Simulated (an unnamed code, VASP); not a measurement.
# MnSe: VASP beside the unnamed code, part 2 of 2

Wanted: the spread between two codes on one cell, functional and k mesh. The cell is taken from a series of runs on this material, whose earlier steps may have relaxed, scaled, displaced or heated it; both programs get it as it stands.

VASP 6.6.1 and the unnamed code.

So far: Starting point; the unnamed code: single point, HSE06.

**3. VASP: single point, HSE06**

Level of this step: HSE06, spin-polarised from an antiferromagnetic start; plane waves and PAW (Mn_pv, Se) (VASP).

The same cell, functional, mesh and smearing now go to VASP, with its own data sets.

Lines of VASP's logs that name or quote its potential files are left out.

The run reads the wave functions of an earlier VASP run, which isn't shown here.

Input file INCAR:

```
SYSTEM = MnSe
PREC = Accurate
ENCUT = 400
EDIFF = 1E-06
NELM = 100
ISMEAR = -1
SIGMA = 0.05
LREAL = .FALSE.
ALGO = Normal
LHFCALC = .TRUE.
AEXX = 0.25
GGA = PE
HFSCREEN = 0.208
LASPH = .TRUE.
NBANDS = 27
ISPIN = 2
MAGMOM = 4.37 -4.37 0.02 -0.02
LMAXMIX = 4
PRECFOCK = Fast
LORBIT = 11
LWAVE = .FALSE.
LCHARG = .FALSE.
KPAR = 16
ISIF = 2
```

Input file POSCAR:

```
MnSe
1.0
    0.0000000000     -2.9100000000     -2.9100000000
   -2.9100000000      0.0000000000     -2.9100000000
    2.9100000000      2.9100000000     -5.8200000000
Mn Se
2 2
Direct
    0.5000000000      0.5000000000      0.5000000000
    0.0000000000      0.0000000000      0.0000000000
    0.1250000000      0.1250000000      0.6250000000
    0.6250000000      0.6250000000      0.1250000000
```

Input file KPOINTS:

```
Automatic mesh
0
Gamma
6 6 6
0 0 0
```

Potentials, in the order of the species: Mn_pv and Se (PBE family, release 64).

The run is started by

```bash
$ mpirun -np 16 vasp_std
```

Numbers of over 12 decimals in the logs are rounded to 6 here.

Output:

```text
[banner, memory and clock lines left out]
running   16 mpi-ranks, on    1 nodes
 distrk:  each k-point on    1 cores,   16 groups
 distr:  one band on    1 cores,    1 groups

 POSCAR found type information on POSCAR MnSe
 POSCAR found :  2 types and       4 ions
|                                                                             |
|           W    W    AA    RRRRR   N    N  II  N    N   GGGG   !!!           |
|           W    W   A  A   R    R  NN   N  II  NN   N  G    G  !!!           |
|           W    W  A    A  R    R  N N  N  II  N N  N  G       !!!           |
|           W WW W  AAAAAA  RRRRR   N  N N  II  N  N N  G  GGG   !            |
|           WW  WW  A    A  R   R   N   NN  II  N   NN  G    G                |
|           W    W  A    A  R    R  N    N  II  N    N   GGGG   !!!           |
|                                                                             |
|     For optimal performance we recommend to set                             |
|       NCORE = 2 up to number-of-cores-per-socket                            |
|     NCORE specifies how many cores store one orbital (NPAR=cpu/NCORE).      |
|     This setting can greatly improve the performance of VASP for DFT.       |
|     The default, NCORE=1 might be grossly inefficient on modern             |
|     multi-core architectures or massively parallel machines. Do your        |
|     Unfortunately you need to use the default for GW and RPA                |
|     calculations (for HF NCORE is supported but not extensively tested      |
|     yet).                                                                   |
|                                                                             |

 LDA part: xc-table for (Slater+PW92), standard interpolation
 found WAVECAR, reading the header
 POSCAR, INCAR and KPOINTS ok, starting setup
 FFT: planning ... GRIDC
 FFT: planning ... GRID_SOFT
 FFT: planning ... GRID
 reading WAVECAR
 the WAVECAR file was read successfully
 initial charge from wavefunction
 entering main loop
       N       E                     dE             d eps       ncg     rms          rms(c)
DAV:   1    -0.388958777054E+02   -0.38896E+02   -0.36954E+00  3974   0.194E+01    0.483E+00
DAV:   2    -0.390329656096E+02   -0.13709E+00   -0.65649E-01  3982   0.641E+00    0.367E+00
DAV:   3    -0.390437191144E+02   -0.10754E-01   -0.83885E-02  4102   0.187E+00    0.214E+00
DAV:   4    -0.390434137345E+02    0.30538E-03   -0.53048E-03  4112   0.516E-01    0.120E+00
DAV:   5    -0.390433391849E+02    0.74550E-04   -0.99486E-04  3814   0.256E-01    0.677E-01
DAV:   6    -0.390432237680E+02    0.11542E-03   -0.13673E-04  3753   0.100E-01    0.397E-01
DAV:   7    -0.390431853699E+02    0.38398E-04   -0.64219E-05  4064   0.580E-02    0.225E-01
DAV:   8    -0.390431765557E+02    0.88142E-05   -0.13839E-05  3885   0.267E-02    0.128E-01
DAV:   9    -0.390431745865E+02    0.19691E-05   -0.56371E-06  3786   0.180E-02    0.735E-02
DAV:  10    -0.390431751407E+02   -0.55417E-06   -0.16370E-06  2958   0.962E-03
   1 F= -.39043175E+02 E0= -.39043175E+02  d E =-.605179E-11  mag=    -0.0000
```

OUTCAR, selected parts (step 3):

```text
ion  position               nearest neighbor table
   1  0.500  0.500  0.500-   3 2.52   3 2.52   3 2.52   4 2.52
   2  0.000  0.000  0.000-   4 2.52   4 2.52   3 2.52   4 2.52
   3  0.125  0.125  0.625-   1 2.52   2 2.52   1 2.52   1 2.52
   4  0.625  0.625  0.125-   1 2.52   2 2.52   2 2.52   2 2.52

  LATTYP: Found a trigonal (rhomboedric) cell.
 ALAT       =     7.1280151515
 COS(alpha) =     0.8333333333

 Subroutine GETGRP returns: Found  6 space group operations
 (whereof  6 operations were pure point group operations)

The static configuration has the point symmetry C_3v.

 Found     32 irreducible k-points:

   k-points           NKPTS =     32   k-points in BZ     NKDIM =    216   number of bands    NBANDS=     27

   dimension x,y,z NGX =    28 NGY =   28 NGZ =   48
   dimension x,y,z NGXF=    56 NGYF=   56 NGZF=   96

   ENCUT  =  400.0 eV  29.40 Ry    5.42 a.u.   6.71  6.71 11.62*2*pi/ulx,y,z

   NELECT =      38.0000    total number of electrons

 k-points in reciprocal lattice and weights: Automatic mesh
   0.00000000  0.00000000  0.00000000       0.005
   0.16666667  0.00000000  0.00000000       0.028
   0.33333333  0.00000000  0.00000000       0.028
   0.50000000  0.00000000 -0.00000000       0.014
   0.16666667  0.16666667 -0.00000000       0.028
   0.33333333  0.16666667  0.00000000       0.056
   0.50000000  0.16666667 -0.00000000       0.056
  -0.33333333  0.16666667  0.00000000       0.056
  -0.16666667  0.16666667  0.00000000       0.028
[...]
-0.16666667 -0.16666667  0.33333333       0.028
   0.00000000  0.00000000  0.50000000       0.005

  exchange ACFDT corr.  =         0.00000000  see jH, gK, PRB 81, 115126

 average (electrostatic) potential at core
       1 -64.7314       2 -64.7314       3 -50.7380       4 -50.7380

 E-fermi :   3.7801

 spin component 1
 k-point     1 :       0.0000    0.0000    0.0000
  band No.  band energies     occupation
    ...
     15       0.5067      1.00000
     16       0.5067      1.00000
     17       1.8052      1.00000
     18       2.5896      1.00000
     19       2.5896      1.00000
     20       5.2734      0.00000
     21       6.4351      0.00000
     22       6.4351      0.00000
     23       6.9788      0.00000
     24       8.0335      0.00000
    ...

 k-point     2 :       0.1667    0.0000    0.0000
  band No.  band energies     occupation
    ...
     15      -0.0420      1.00000
     16       0.4581      1.00000
     17       1.3344      1.00000
     18       1.7362      1.00000
     19       2.2291      1.00000
     20       6.1638      0.00000
     21       6.3335      0.00000
     22       6.4787      0.00000
     23       7.1100      0.00000
     24       7.7403      0.00000
    ...

 k-point     3 :       0.3333    0.0000    0.0000
  band No.  band energies     occupation
    ...
     15      -0.7021      1.00000
     16      -0.0857      1.00000
     17       0.3315      1.00000
     18       1.1643      1.00000
     19       1.6009      1.00000
     20       5.8564      0.00000
     21       6.5412      0.00000
     22       6.5974      0.00000
     23       6.8706      0.00000
     24       7.3181      0.00000
    ...

 k-point     4 :       0.5000    0.0000   -0.0000
  band No.  band energies     occupation
    ...
     15      -0.8840      1.00000
     16      -0.1580      1.00000
     17       0.2367      1.00000
     18       0.5840      1.00000
     19       1.3233      1.00000
     20       5.7999      0.00000
     21       6.3184      0.00000
     22       6.4959      0.00000
     23       6.7712      0.00000
     24       7.0065      0.00000
    ...

 k-point     5 :       0.1667    0.1667   -0.0000
  band No.  band energies     occupation
    ...
     15      -0.0300      1.00000
     16       0.4373      1.00000
     17       1.2326      1.00000
     18       1.8213      1.00000
     19       2.2586      1.00000
     20       6.1323      0.00000
     21       6.4233      0.00000
     22       6.4651      0.00000
     23       6.9239      0.00000
     24       7.6987      0.00000
    ...

 k-point     6 :       0.3333    0.1667    0.0000
  band No.  band energies     occupation
    ...
     15      -0.5486      1.00000
     16       0.1046      1.00000
     17       0.4771      1.00000
     18       1.2200      1.00000
     19       1.7148      1.00000
     20       5.9494      0.00000
     21       6.3947      0.00000
     22       6.7212      0.00000
     23       6.9428      0.00000
     24       7.4495      0.00000
    ...

  Total        1.5962865      1.5962865      1.5962865     -0.3506591      0.3506591      0.3506591
  in kB       25.9467201     25.9467201     25.9467201     -5.6997626      5.6997626      5.6997626
  external PRESSURE =      25.9467201 kB  Pullay stress =       0.0000000 kB

  energy-cutoff  :      400.00
  volume of cell :       98.57
      direct lattice vectors                 reciprocal lattice vectors
     0.000000000 -2.910000000 -2.910000000     0.085910653 -0.257731959 -0.085910653
    -2.910000000  0.000000000 -2.910000000    -0.257731959  0.085910653 -0.085910653
     2.910000000  2.910000000 -5.820000000     0.085910653  0.085910653 -0.085910653

 POSITION                                       TOTAL-FORCE (eV/Angst)
 -----------------------------------------------------------------------------------
      0.00000      0.00000     -5.82000        -0.063441     -0.063441      0.063441
      0.00000      0.00000      0.00000        -0.063441     -0.063441      0.063441
      1.45500      1.45500     -4.36500         0.063441      0.063441     -0.063441
     -1.45500     -1.45500     -4.36500         0.063441      0.063441     -0.063441
 -----------------------------------------------------------------------------------
    total drift:                               -0.000264     -0.000266      0.000275

  FREE ENERGIE OF THE ION-ELECTRON SYSTEM (eV)
  ---------------------------------------------------
  free  energy   TOTEN  =       -39.0431751407 eV

  energy  without entropy=      -39.0431751407  energy(sigma->0) =      -39.04317514

 total charge
# of ion       s       p       d       tot
------------------------------------------
    1        0.266   6.209   4.878  11.352
    2        0.266   6.209   4.878  11.352
    3        1.439   2.551   0.026   4.015
    4        1.439   2.551   0.026   4.015
--------------------------------------------------
tot          3.409  17.519   9.807  30.735

 magnetization (x)
# of ion       s       p       d       tot
------------------------------------------
    1        0.035   0.047   4.384   4.466
    2       -0.035  -0.047  -4.384  -4.466
    3        0.003   0.009   0.008   0.021
    4       -0.003  -0.009  -0.008  -0.021
--------------------------------------------------
tot          0.000   0.000  -0.000   0.000

[... 1 further part left out ...]
```

The run ends at a pressure of 2.59 GPa, with forces up to 0.11 eV/Å.

**4. Side by side**

Known differences besides the potentials themselves: exact exchange at q = 0 is treated differently, which shows on coarse meshes; VASP keeps PBE cores, the unnamed code makes them for the functional; the data sets hold 62 valence electrons in the unnamed code (on its default PAW (the set named soft_2) files) and 38 in VASP; the cutoff is 420 eV in the unnamed code and 400 eV in VASP; VASP takes a coarser grid for exact exchange (PRECFOCK = Fast); site moments are counted in spheres of each program's own size. Total energies have different zeros and are not compared.

The two programs side by side:

```tsv
quantity	unnamed code	VASP	difference
gap on the k mesh (eV)	2.674	2.684	-0.010
moment on Mn1 (μB)	4.37	4.47	-0.10
moment on Mn2 (μB)	-4.37	-4.47	+0.10
```

A gap on the mesh is an upper bound, since the band edges may lie between its points.

**5. Summary of results**

```
difference in gap on the k mesh (single point, HSE06) : -0.010 eV
```

In words: The difference in gap on the k mesh is -0.010 eV (single point, HSE06), within the 0.08 eV picked in this series as the mark of a large difference. The data sets hold unlike numbers of valence electrons (62 in the unnamed code and 38 in VASP), so part of the differences may come from the potentials. Such differences can come from data sets, numerical settings and the points named under the comparisons, not from the functional's error against experiment.

[Lines on the potential files, build, host, timing and source positions are cut from VASP's logs without a mark.]

[Logs are printed without paths, hosts, clocks, repeated set-up lines and the standing remarks that a program may print on its own settings, such as how far it seeks lower states.]

[Hosts, paths, dates, database ids (printed as entryN), source tags and the programs' standing remarks are cut or masked in the printed files.]

[VASP runs that did not converge can be left out without a line of their own.]
